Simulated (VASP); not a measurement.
# Ca3Hg (Pm-3m) in VASP: single point with r2SCAN

Aim: the single point of Ca3Hg with r2SCAN.

All numbers are computed with VASP 6.6.1; they aren't measurements. Logs are shortened: lines on timing, memory, paths and dates and some standing lists are left out, and cuts for length are marked.

**1. The cell of the first run**

It takes space group Pm-3m (No. 221, cubic). Conventional cell: a = 5.100 Å, b = 5.100 Å, c = 5.100 Å, α = 90.00°, β = 90.00°, γ = 90.00°. Within 4.7 Å of Ca (site symmetry 4/mmm) lie 8 Ca at 3.61 Å and 4 Hg at 3.61 Å. Hg (site symmetry m-3m) has 12 Ca at 3.61 Å within 4.7 Å.

**2. Single point, r2SCAN**

POSCAR

```
Ca3Hg
1.0
    5.1001850000      0.0000000000      0.0000000000
    0.0000000000      5.1001850000      0.0000000000
    0.0000000000      0.0000000000      5.1001850000
Ca Hg
3 1
Direct
    0.5000000000      0.0000000000      0.0000000000
    0.0000000000      0.0000000000      0.5000000000
    0.0000000000      0.5000000000      0.0000000000
    0.5000000000      0.5000000000      0.5000000000
```

INCAR.step1

```
SYSTEM = Ca3Hg
PREC = Accurate ; ENCUT = 550
ISMEAR = -1 ; SIGMA = 0.05
LREAL = .False. ; LASPH = .True.
NELM = 120 ; NBANDS = 29
GGA = PE ; ALGO = Normal
EDIFF = 1E-5 ; LWAVE = .True.
LCHARG = .False. ; GGA_COMPAT = .False.
```

INCAR.step2

```
SYSTEM = Ca3Hg
PREC = Accurate ; ENCUT = 550
EDIFF = 1E-6 ; ISMEAR = -1
SIGMA = 0.05 ; LREAL = .False.
LASPH = .True. ; NELM = 120
ALGO = Normal ; ISIF = 2
LWAVE = .False. ; LCHARG = .True.
METAGGA = R2SCAN ; LMIXTAU = .True.
LELF = .True. ; LVHAR = .True.
NBANDS = 29 ; ISTART = 1
GGA_COMPAT = .False.
```

KPOINTS

```
Automatic mesh
0
Gamma
  5 5 5
  0 0 0
```

Potentials or basis: VASP PAW PBE potentials, release 64 (Ca_sv, Hg).

Launch:

```sh
cat potpaw_PBE.64/Ca_sv/POTCAR potpaw_PBE.64/Hg/POTCAR > POTCAR
cp INCAR.step1 INCAR
mpirun -np 1 vasp_std > vasp.out
cp INCAR.step2 INCAR
mpirun -np 1 vasp_std > vasp.out
```

OUTCAR:

```text
SYSTEM = Ca3Hg
   PREC = Accurate
   ENCUT = 550
   EDIFF = 1E-6
   ISMEAR = -1
   LREAL = .False.
   LASPH = .True.
   NELM = 120
   ISIF = 2
   METAGGA = R2SCAN
   ISTART = 1

 ion  position               nearest neighbor table
   1  0.500  0.000  0.000-
   2  0.000  0.000  0.500-
   3  0.000  0.500  0.000-
   4  0.500  0.500  0.500-

  LATTYP: Found a simple cubic cell.
 ALAT       =     5.1001850000

  Lattice vectors:

 A1 = (   5.1001850000,   0.0000000000,   0.0000000000)
 A2 = (   0.0000000000,   5.1001850000,   0.0000000000)
 A3 = (   0.0000000000,   0.0000000000,   5.1001850000)

Analysis of symmetry for initial positions (statically):
=====================================================================
 Subroutine PRICEL returns:
 Original cell was already a primitive cell.

 Routine SETGRP: Setting up the symmetry group for a
 simple cubic supercell.

 Subroutine GETGRP returns: Found 48 space group operations
 (whereof 48 operations were pure point group operations)
 out of a pool of 48 trial point group operations.

The static configuration has the point symmetry O_h .

Analysis of symmetry for dynamics (positions and initial velocities):
=====================================================================
 Subroutine PRICEL returns:
 Original cell was already a primitive cell.

 Routine SETGRP: Setting up the symmetry group for a
 simple cubic supercell.

 Subroutine GETGRP returns: Found 48 space group operations
 (whereof 48 operations were pure point group operations)
 out of a pool of 48 trial point group operations.

The dynamic configuration has the point symmetry O_h .

 Subroutine INISYM returns: Found 48 space group operations
 (whereof 48 operations are pure point group operations),
 and found     1 'primitive' translations

----------------------------------------------------------------------------------------

                                     Primitive cell

  volume of cell :     132.6654

  direct lattice vectors                    reciprocal lattice vectors
     5.100185000  0.000000000  0.000000000     0.196071319  0.000000000  0.000000000
     0.000000000  5.100185000  0.000000000     0.000000000  0.196071319  0.000000000
     0.000000000  0.000000000  5.100185000     0.000000000  0.000000000  0.196071319

  length of vectors
     5.100185000  5.100185000  5.100185000     0.196071319  0.196071319  0.196071319

  position of ions in fractional coordinates (direct lattice)
     0.500000000  0.000000000  0.000000000
     0.000000000  0.000000000  0.500000000
     0.000000000  0.500000000  0.000000000
     0.500000000  0.500000000  0.500000000

  ion indices of the primitive-cell ions
   primitive index   ion index
                 1           1
                 2           2
                 3           3
                 4           4

----------------------------------------------------------------------------------------

 KPOINTS: Automatic mesh

Automatic generation of k-mesh.
 Grid dimensions read from file:
 generate k-points for:    5    5    5

 Generating k-lattice:

  Cartesian coordinates                     Fractional coordinates (reciprocal lattice)
     0.039214264  0.000000000  0.000000000     0.200000000  0.000000000  0.000000000
     0.000000000  0.039214264  0.000000000     0.000000000  0.200000000  0.000000000
     0.000000000  0.000000000  0.039214264     0.000000000  0.000000000  0.200000000

  Length of vectors
     0.039214264  0.039214264  0.039214264

  Shift w.r.t. Gamma in fractional coordinates (k-lattice)
     0.000000000  0.000000000  0.000000000

 Subroutine IBZKPT returns following result:
 ===========================================

 Found     10 irreducible k-points:

 Following reciprocal coordinates:
            Coordinates               Weight
  0.000000  0.000000  0.000000      1.000000
  0.200000  0.000000  0.000000      6.000000
  0.400000  0.000000  0.000000      6.000000
  0.200000  0.200000  0.000000     12.000000
  0.400000  0.200000  0.000000     24.000000
  0.400000  0.400000  0.000000     12.000000
  0.200000  0.200000  0.200000      8.000000
  0.400000  0.200000  0.200000     24.000000
  0.400000  0.400000  0.200000     24.000000
  0.400000  0.400000  0.400000      8.000000
   k-points           NKPTS =     10   k-points in BZ     NKDIM =     10   number of bands    NBANDS=     29
   number of dos      NEDOS =    301   number of ions     NIONS =      4
   total plane-waves  NPLWV =  64000
   dimension x,y,z NGX =    40 NGY =   40 NGZ =   40
   dimension x,y,z NGXF=    80 NGYF=   80 NGZF=   80
   ions per type =               3   1
   NGX,Y,Z   is equivalent  to a cutoff of  13.04, 13.04, 13.04 a.u.
   NGXF,Y,Z  is equivalent  to a cutoff of  26.08, 26.08, 26.08 a.u.
 SYSTEM =  Ca3Hg
   PREC   = accura    normal or accurate (medium, high low for compatibility)
   ISTART =      1    job   : 0-new  1-cont  2-samecut
   ICHARG =      0    charge: 1-file 2-atom 10-const
   ISPIN  =      1    spin polarized calculation?
   LNONCOLLINEAR =      F non collinear calculations
   LSORBIT =      F    spin-orbit coupling
   LASPH  =      T    aspherical Exc in radial PAW
   ENCUT  =  550.0 eV  40.42 Ry    6.36 a.u.   9.75  9.75  9.75*2*pi/ulx,y,z
   NELM   =    120;   NELMIN=  2; NELMDL=  0     # of ELM steps
   EDIFF  = 0.1E-05   stopping-criterion for ELM
   LREAL  =      F    real-space projection
   EDIFFG = 0.1E-04   stopping-criterion for IOM
   NSW    =      0    number of steps for IOM
   IBRION =     -1    ionic relax: 0-MD 1-quasi-New 2-CG
   NFREE  =      0    steps in history (QN), initial steepest desc. (CG)
   ISIF   =      2    stress and relaxation
   ISYM   =      2    0-nonsym 1-usesym 2-fastsym
   POTIM  = 0.5000    time-step for ionic-motion
   TEBEG  =    0.0;   TEEND  =   0.0 temperature during run
   PSTRESS=    0.0 pullay stress
   NELECT =      42.0000    total number of electrons
   NUPDOWN=      -1.0000    fix difference up-down
   EMIN   =  10.00;   EMAX   =-10.00  energy-range for DOS
   EFERMI =   0.00;   METHOD = LEGACY
   ISMEAR =    -1;   SIGMA  =   0.05  broadening in eV -4-tet -1-fermi 0-gaus
   EFERMI_NEDOS =   21; number of points for ismear=-14 and -15
   IALGO  =     38    algorithm
   IMIX   =      4    mixing-type and parameters
     AMIX     =   0.40;   BMIX     =  1.00
     AMIX_MAG =   1.60;   BMIX_MAG =  1.00
  volume/ion in A,a.u.               =      33.17       223.82
  Fermi-wavevector in a.u.,A,eV,Ry     =   1.115763  2.108487 16.938264  1.244927
  Thomas-Fermi vector in A             =   2.252371
   LORBIT       =      0    0 simple, 1 ext, 2 COOP (PROOUT), +10 PAW based schemes
   METAGGA = R2SCAN    functional components
   LHFCALC =     F    Hartree Fock is set to
   AEXX    =    0.0000 exact exchange contribution
   IVDW    =     0    specifies the selected vdW correction
   LEPSILON=     F    determine dielectric tensor
   LRPA    =     F    only Hartree local field effects (RPA)
 non-spin polarized calculation
  energy-cutoff  :      550.00
  volume of cell :      132.67
 maximum number of plane-waves:      3892
 NGX is ok and might be reduce to    40
   NGX = 19   NGY = 19   NGZ = 19

 number of electron      42.0000003 magnetization

 Free energy of the ion-electron system (eV)
  ---------------------------------------------------
  ext. energy  EPLUGINS =         0.00000000
  ---------------------------------------------------
  free energy    TOTEN  =       -71.26850385 eV

  energy without entropy =      -71.21997691  energy(sigma->0) =      -71.24424038

 E-fermi :   2.5408     XC(G=0):  -9.2482

 val. band max:        2.5033923783   @ k =   0.4000   0.2000   0.2000
 cond. band min:       2.5466671274   @ k =   0.4000   0.4000   0.2000
 fundamental gap:      0.0432747491
 Fermi energy:         2.5408139336

 k-point     1 :       0.0000    0.0000    0.0000
  band No.  band energies     occupation
      1     -40.9972      2.00000
      2     -40.9572      2.00000
      3     -40.9572      2.00000
      4     -21.2099      2.00000
      5     -21.2099      2.00000
      6     -21.2099      2.00000
[... 21 lines left out ...]
     28       6.3533      0.00000
     29       6.4498      0.00000

 k-point     2 :       0.2000    0.0000    0.0000
  band No.  band energies     occupation
      1     -40.9938      2.00000
      2     -40.9605      2.00000
      3     -40.9572      2.00000
      4     -21.1986      2.00000
      5     -21.1986      2.00000
      6     -21.1921      2.00000
[... 21 lines left out ...]
     28       6.1033      0.00000
     29       6.2688      0.00000

 k-point     3 :       0.4000    0.0000    0.0000
  band No.  band energies     occupation
      1     -40.9860      2.00000
      2     -40.9683      2.00000
      3     -40.9571      2.00000
      4     -21.1751      2.00000
      5     -21.1751      2.00000
      6     -21.1441      2.00000
[... 21 lines left out ...]
     28       5.2037      0.00000
     29       5.9662      0.00000

 k-point     4 :       0.2000    0.2000    0.0000
  band No.  band energies     occupation
      1     -40.9907      2.00000
      2     -40.9617      2.00000
      3     -40.9590      2.00000
      4     -21.2061      2.00000
      5     -21.1868      2.00000
      6     -21.1622      2.00000
[... 21 lines left out ...]
     28       6.0325      0.00000
     29       6.3506      0.00000

 k-point     5 :       0.4000    0.2000    0.0000
  band No.  band energies     occupation
      1     -40.9834      2.00000
      2     -40.9683      2.00000
      3     -40.9596      2.00000
      4     -21.1894      2.00000
      5     -21.1617      2.00000
      6     -21.1444      2.00000
[... 21 lines left out ...]
     28       5.5233      0.00000
     29       5.6924      0.00000
[... 62 lines left out ...]
     28       6.1312      0.00000
     29       6.4598      0.00000

 k-point     8 :       0.4000    0.2000    0.2000
  band No.  band energies     occupation
      1     -40.9812      2.00000
      2     -40.9683      2.00000
      3     -40.9617      2.00000
      4     -21.2168      2.00000
      5     -21.1530      2.00000
      6     -21.1480      2.00000
[... 21 lines left out ...]
     28       5.7890      0.00000
     29       6.1641      0.00000

 k-point     9 :       0.4000    0.4000    0.2000
  band No.  band energies     occupation
      1     -40.9757      2.00000
      2     -40.9691      2.00000
      3     -40.9662      2.00000
      4     -21.2340      2.00000
      5     -21.1815      2.00000
      6     -21.1496      2.00000
[... 21 lines left out ...]
     28       5.8676      0.00000
     29       5.9201      0.00000

 k-point    10 :       0.4000    0.4000    0.4000
  band No.  band energies     occupation
      1     -40.9728      2.00000
      2     -40.9690      2.00000
      3     -40.9690      2.00000
      4     -21.2711      2.00000
      5     -21.1822      2.00000
      6     -21.1804      2.00000
[... 21 lines left out ...]
     28       5.5395      0.00000
     29       6.1015      0.00000

------------------------ aborting loop because EDIFF is reached ----------------------------------------

  FORCE on cell =-STRESS in cart. coord.  units (eV):
  Direction    XX          YY          ZZ          XY          YZ          ZX
  --------------------------------------------------------------------------------------
  -------------------------------------------------------------------------------------
  Total       -0.4212098     -0.4212098     -0.4212098      0.0000000     -0.0000000     -0.0000000
  in kB       -5.0868769     -5.0868769     -5.0868769      0.0000000     -0.0000000     -0.0000000
  external PRESSURE =      -5.0868769 kB  Pullay stress =       0.0000000 kB

 VOLUME and BASIS-vectors are now :
 -----------------------------------------------------------------------------
  energy-cutoff  :      550.00
  volume of cell :      132.67
      direct lattice vectors                 reciprocal lattice vectors
     5.100185000  0.000000000  0.000000000     0.196071319  0.000000000  0.000000000
     0.000000000  5.100185000  0.000000000     0.000000000  0.196071319  0.000000000
     0.000000000  0.000000000  5.100185000     0.000000000  0.000000000  0.196071319

 POSITION                                       TOTAL-FORCE (eV/Angst)
 -----------------------------------------------------------------------------------
      2.55009      0.00000      0.00000         0.000000      0.000000      0.000000
      0.00000      0.00000      2.55009         0.000000      0.000000      0.000000
      0.00000      2.55009      0.00000         0.000000      0.000000      0.000000
      2.55009      2.55009      2.55009         0.000000      0.000000      0.000000
 -----------------------------------------------------------------------------------
    total drift:                               -0.000000      0.000000     -0.000000

  FREE ENERGIE OF THE ION-ELECTRON SYSTEM (eV)
  ---------------------------------------------------
  free  energy   TOTEN  =       -71.2685038531 eV

  energy  without entropy=      -71.2199769053  energy(sigma->0) =      -71.24424038
```

It took 2.5 min on 1 thread of Intel Xeon (Emerald Rapids), shared host; peak memory 0.28 GiB.

What came out:

```yaml
Free_energy: -71.2685 eV
Pressure: -0.5 GPa
Band_gap_on_the_k_mesh: zero (bands 21 and 22 overlap by 0.88 eV)
```

Caveat: the PAW data sets were made with another functional, which shifts forces and pressure a little; spin-orbit coupling is left out, which moves the levels of the heavy elements.

The gap in the log of VASP goes by the Fermi energy; the results here count the filled bands.